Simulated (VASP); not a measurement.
# BaTaO3 (Pm-3m) in VASP: a series of runs

Runs on BaTaO3. Level: PBEsol. Tasks: single point.

Program: VASP 6.6.1. These are calculated values, not measurements. Logs are shortened: lines on timing, memory, paths and dates and some standing lists are left out, and cuts for length are marked.

**1. The structure**

The structure is cubic, space group Pm-3m (No. 221). Conventional cell: a = 4.131 Å, b = 4.131 Å, c = 4.131 Å, α = 90.00°, β = 90.00°, γ = 90.00°. Ba (site symmetry m-3m) has 12 O at 2.92 Å as nearest neighbours. Around Ta (site symmetry m-3m) lie 6 O at 2.07 Å. Around O (site symmetry 4/mmm) lie 2 Ta at 2.07 Å.

The cell comes from a database or a generator and needn't be the stable form of this composition.

**2. Single point, PBEsol**

INCAR

```
  PREC = Accurate
  ENCUT = 520
  EDIFF = 1E-6
  ISMEAR = 0
  SIGMA = 0.1
  LREAL = F
  LASPH = T
  NELM = 80
  ALGO = Normal
  ISIF = 2
  LWAVE = F
  LCHARG = T
  GGA = PS
  LELF = T
  LVHAR = T
  NBANDS = 28
```

KPOINTS

```
regular mesh
0
Gamma
  2 2 2
```

POSCAR

```
BaTaO3
1.0
    4.1308460000      0.0000000000      0.0000000000
    0.0000000000      4.1308460000      0.0000000000
    0.0000000000      0.0000000000      4.1308460000
Ba Ta O
1 1 3
Direct
    0.0000000000      0.0000000000      0.0000000000
    0.5000000000      0.5000000000      0.5000000000
    0.0000000000      0.5000000000      0.5000000000
    0.5000000000      0.0000000000      0.5000000000
    0.5000000000      0.5000000000      0.0000000000
```

Potentials or basis: VASP PAW PBE potentials, release 64 (Ba_sv, Ta_pv, O).

The run is started by

```
$ cat potpaw_PBE.64/Ba_sv/POTCAR potpaw_PBE.64/Ta_pv/POTCAR potpaw_PBE.64/O/POTCAR > POTCAR
$ mpirun -np 1 vasp_std > vasp.out
```

OUTCAR:

```text
PREC = Accurate
   ENCUT = 520
   EDIFF = 1E-6
   ISMEAR = 0
   LREAL = F
   LASPH = T
   NELM = 80
   ISIF = 2
   GGA = PS

 ion  position               nearest neighbor table
   1  0.000  0.000  0.000-   3 2.92   4 2.92   5 2.92   3 2.92   4 2.92   3 2.92   5 2.92   3 2.92
                             4 2.92   5 2.92   4 2.92   5 2.92   2 3.58   2 3.58   2 3.58   2 3.58
   2  0.500  0.500  0.500-   3 2.07   4 2.07   5 2.07   5 2.07   4 2.07   3 2.07   1 3.58   1 3.58
                             1 3.58   1 3.58   1 3.58   1 3.58   1 3.58   1 3.58
   3  0.000  0.500  0.500-   2 2.07   2 2.07   1 2.92   1 2.92   1 2.92   1 2.92
   4  0.500  0.000  0.500-   2 2.07   2 2.07   1 2.92   1 2.92   1 2.92   1 2.92
   5  0.500  0.500  0.000-   2 2.07   2 2.07   1 2.92   1 2.92   1 2.92   1 2.92

  LATTYP: Found a simple cubic cell.
 ALAT       =     4.1308460000

  Lattice vectors:

 A1 = (   4.1308460000,   0.0000000000,   0.0000000000)
 A2 = (   0.0000000000,   4.1308460000,   0.0000000000)
 A3 = (   0.0000000000,   0.0000000000,   4.1308460000)

Analysis of symmetry for initial positions (statically):
=====================================================================
 Subroutine PRICEL returns:
 Original cell was already a primitive cell.

 Routine SETGRP: Setting up the symmetry group for a
 simple cubic supercell.

 Subroutine GETGRP returns: Found 48 space group operations
 (whereof 48 operations were pure point group operations)
 out of a pool of 48 trial point group operations.

The static configuration has the point symmetry O_h .

Analysis of symmetry for dynamics (positions and initial velocities):
=====================================================================
 Subroutine PRICEL returns:
 Original cell was already a primitive cell.

 Routine SETGRP: Setting up the symmetry group for a
 simple cubic supercell.

 Subroutine GETGRP returns: Found 48 space group operations
 (whereof 48 operations were pure point group operations)
 out of a pool of 48 trial point group operations.

The dynamic configuration has the point symmetry O_h .

 Subroutine INISYM returns: Found 48 space group operations
 (whereof 48 operations are pure point group operations),
 and found     1 'primitive' translations

----------------------------------------------------------------------------------------

                                     Primitive cell

  volume of cell :      70.4883

  direct lattice vectors                    reciprocal lattice vectors
     4.130846000  0.000000000  0.000000000     0.242081162  0.000000000  0.000000000
     0.000000000  4.130846000  0.000000000     0.000000000  0.242081162  0.000000000
     0.000000000  0.000000000  4.130846000     0.000000000  0.000000000  0.242081162

  length of vectors
     4.130846000  4.130846000  4.130846000     0.242081162  0.242081162  0.242081162

  position of ions in fractional coordinates (direct lattice)
     0.000000000  0.000000000  0.000000000
     0.500000000  0.500000000  0.500000000
     0.000000000  0.500000000  0.500000000
     0.500000000  0.000000000  0.500000000
     0.500000000  0.500000000  0.000000000

  ion indices of the primitive-cell ions
   primitive index   ion index
                 1           1
                 2           2
                 3           3
                 4           4
                 5           5

----------------------------------------------------------------------------------------

 KPOINTS: regular mesh

Automatic generation of k-mesh.
 Grid dimensions read from file:
 generate k-points for:    2    2    2

 Generating k-lattice:

  Cartesian coordinates                     Fractional coordinates (reciprocal lattice)
     0.121040581  0.000000000  0.000000000     0.500000000  0.000000000  0.000000000
     0.000000000  0.121040581  0.000000000     0.000000000  0.500000000  0.000000000
     0.000000000  0.000000000  0.121040581     0.000000000  0.000000000  0.500000000

  Length of vectors
     0.121040581  0.121040581  0.121040581

  Shift w.r.t. Gamma in fractional coordinates (k-lattice)
     0.000000000  0.000000000  0.000000000

 Subroutine IBZKPT returns following result:
 ===========================================

 Found      4 irreducible k-points:

 Following reciprocal coordinates:
            Coordinates               Weight
  0.000000  0.000000  0.000000      1.000000
  0.500000  0.000000  0.000000      3.000000
  0.500000  0.500000  0.000000      3.000000
  0.500000  0.500000  0.500000      1.000000
   k-points           NKPTS =      4   k-points in BZ     NKDIM =      4   number of bands    NBANDS=     28
   number of dos      NEDOS =    301   number of ions     NIONS =      5
   total plane-waves  NPLWV =  32768
   dimension x,y,z NGX =    32 NGY =   32 NGZ =   32
   dimension x,y,z NGXF=    64 NGYF=   64 NGZF=   64
   ions per type =               1   1   3
   NGX,Y,Z   is equivalent  to a cutoff of  12.88, 12.88, 12.88 a.u.
   NGXF,Y,Z  is equivalent  to a cutoff of  25.76, 25.76, 25.76 a.u.
 SYSTEM =  unknown system
   PREC   = accura    normal or accurate (medium, high low for compatibility)
   ISTART =      0    job   : 0-new  1-cont  2-samecut
   ICHARG =      2    charge: 1-file 2-atom 10-const
   ISPIN  =      1    spin polarized calculation?
   LNONCOLLINEAR =      F non collinear calculations
   LSORBIT =      F    spin-orbit coupling
   LASPH  =      T    aspherical Exc in radial PAW
   ENCUT  =  520.0 eV  38.22 Ry    6.18 a.u.   7.68  7.68  7.68*2*pi/ulx,y,z
   NELM   =     80;   NELMIN=  2; NELMDL= -5     # of ELM steps
   EDIFF  = 0.1E-05   stopping-criterion for ELM
   LREAL  =      F    real-space projection
   EDIFFG = 0.1E-04   stopping-criterion for IOM
   NSW    =      0    number of steps for IOM
   IBRION =     -1    ionic relax: 0-MD 1-quasi-New 2-CG
   NFREE  =      0    steps in history (QN), initial steepest desc. (CG)
   ISIF   =      2    stress and relaxation
   ISYM   =      2    0-nonsym 1-usesym 2-fastsym
   POTIM  = 0.5000    time-step for ionic-motion
   TEBEG  =    0.0;   TEEND  =   0.0 temperature during run
   PSTRESS=    0.0 pullay stress
   NELECT =      39.0000    total number of electrons
   NUPDOWN=      -1.0000    fix difference up-down
   EMIN   =  10.00;   EMAX   =-10.00  energy-range for DOS
   EFERMI =   0.00;   METHOD = LEGACY
   ISMEAR =     0;   SIGMA  =   0.10  broadening in eV -4-tet -1-fermi 0-gaus
   EFERMI_NEDOS =   21; number of points for ismear=-14 and -15
   IALGO  =     38    algorithm
   IMIX   =      4    mixing-type and parameters
     AMIX     =   0.40;   BMIX     =  1.00
     AMIX_MAG =   1.60;   BMIX_MAG =  1.00
  volume/ion in A,a.u.               =      14.10        95.14
  Fermi-wavevector in a.u.,A,eV,Ry     =   1.343973  2.539742 24.575723  1.806265
  Thomas-Fermi vector in A             =   2.472004
   LORBIT       =      0    0 simple, 1 ext, 2 COOP (PROOUT), +10 PAW based schemes
   GGA     = PS    functional components
   LHFCALC =     F    Hartree Fock is set to
   AEXX    =    0.0000 exact exchange contribution
   IVDW    =     0    specifies the selected vdW correction
   LEPSILON=     F    determine dielectric tensor
   LRPA    =     F    only Hartree local field effects (RPA)
 non-spin polarized calculation
 Gauss-broadening in eV      SIGMA  =   0.10
  energy-cutoff  :      520.00
  volume of cell :       70.49
 maximum number of plane-waves:      1924
 NGX is ok and might be reduce to    32
   NGX = 15   NGY = 15   NGZ = 15

 number of electron      39.0000022 magnetization

 Free energy of the ion-electron system (eV)
  ---------------------------------------------------
  ext. energy  EPLUGINS =         0.00000000
  ---------------------------------------------------
  free energy    TOTEN  =       -44.87151516 eV

  energy without entropy =      -44.85223144  energy(sigma->0) =      -44.86187330

 E-fermi :   5.0710     XC(G=0): -11.3439

 val. band max:        4.7529730079   @ k =   0.0000   0.0000   0.0000
 cond. band min:       5.1014814215   @ k =   0.5000   0.0000   0.0000
 fundamental gap:      0.3485084136
 Fermi energy:         5.0710250693

 k-point     1 :       0.0000    0.0000    0.0000
  band No.  band energies     occupation
      1     -30.6254      2.00000
      2     -30.6254      2.00000
      3     -30.6254      2.00000
      4     -22.5156      2.00000
      5     -14.5093      2.00000
      6     -13.9099      2.00000
[... 20 lines left out ...]
     27       9.1501      0.00000
     28      11.1382      0.00000

 k-point     2 :       0.5000    0.0000    0.0000
  band No.  band energies     occupation
      1     -30.6927      2.00000
      2     -30.6229      2.00000
      3     -30.6229      2.00000
      4     -22.4319      2.00000
      5     -14.6248      2.00000
      6     -13.8821      2.00000
[... 20 lines left out ...]
     27      10.3171      0.00000
     28      11.2739      0.00000

 k-point     3 :       0.5000    0.5000    0.0000
  band No.  band energies     occupation
      1     -30.6889      2.00000
      2     -30.6889      2.00000
      3     -30.6204      2.00000
      4     -22.3845      2.00000
      5     -14.1681      2.00000
      6     -13.4265      2.00000
[... 20 lines left out ...]
     27      11.9530      0.00000
     28      12.6064      0.00000

 k-point     4 :       0.5000    0.5000    0.5000
  band No.  band energies     occupation
      1     -30.6859      2.00000
      2     -30.6859      2.00000
      3     -30.6859      2.00000
      4     -22.3384      2.00000
      5     -13.2979      2.00000
      6     -13.2979      2.00000
[... 20 lines left out ...]
     27      12.0485      0.00000
     28      13.4144      0.00000

------------------------ aborting loop because EDIFF is reached ----------------------------------------

  FORCE on cell =-STRESS in cart. coord.  units (eV):
  Direction    XX          YY          ZZ          XY          YZ          ZX
  --------------------------------------------------------------------------------------
  -------------------------------------------------------------------------------------
  Total       -2.8199452     -2.8199452     -2.8199452     -0.0000000      0.0000000     -0.0000000
  in kB      -64.0964892    -64.0964892    -64.0964892     -0.0000000      0.0000000     -0.0000000
  external PRESSURE =     -64.0964892 kB  Pullay stress =       0.0000000 kB

 VOLUME and BASIS-vectors are now :
 -----------------------------------------------------------------------------
  energy-cutoff  :      520.00
  volume of cell :       70.49
      direct lattice vectors                 reciprocal lattice vectors
     4.130846000  0.000000000  0.000000000     0.242081162  0.000000000  0.000000000
     0.000000000  4.130846000  0.000000000     0.000000000  0.242081162  0.000000000
     0.000000000  0.000000000  4.130846000     0.000000000  0.000000000  0.242081162

 POSITION                                       TOTAL-FORCE (eV/Angst)
 -----------------------------------------------------------------------------------
      0.00000      0.00000      0.00000         0.000000      0.000000      0.000000
      2.06542      2.06542      2.06542         0.000000      0.000000      0.000000
      0.00000      2.06542      2.06542         0.000000      0.000000      0.000000
      2.06542      0.00000      2.06542         0.000000      0.000000      0.000000
      2.06542      2.06542      0.00000         0.000000      0.000000      0.000000
 -----------------------------------------------------------------------------------
    total drift:                                0.000000     -0.000000     -0.000000

  FREE ENERGIE OF THE ION-ELECTRON SYSTEM (eV)
  ---------------------------------------------------
  free  energy   TOTEN  =       -44.8715151631 eV

  energy  without entropy=      -44.8522314392  energy(sigma->0) =      -44.86187330
```

Run time: 5.5 s. Hardware: 1 thread of Intel Xeon 6975P-C (Granite Rapids), shared host; peak memory 0.18 GiB.

What came out:

```yaml
Free_energy: -44.8715 eV
Pressure: -6.4 GPa
Band_gap_on_the_k_mesh: none (metal or under the smearing width)
```

Caveat: the k mesh is coarse (spacing up to 0.76 Å⁻¹), so the values aren't converged; the PAW data sets were made with another functional, which shifts forces and pressure a little; an odd number of electrons without spin polarisation forces a metal; a magnetic or distorted state may lie lower. Spin-orbit coupling is left out, which matters for the levels of Ba, Ta.

[end of part 1 of 3]
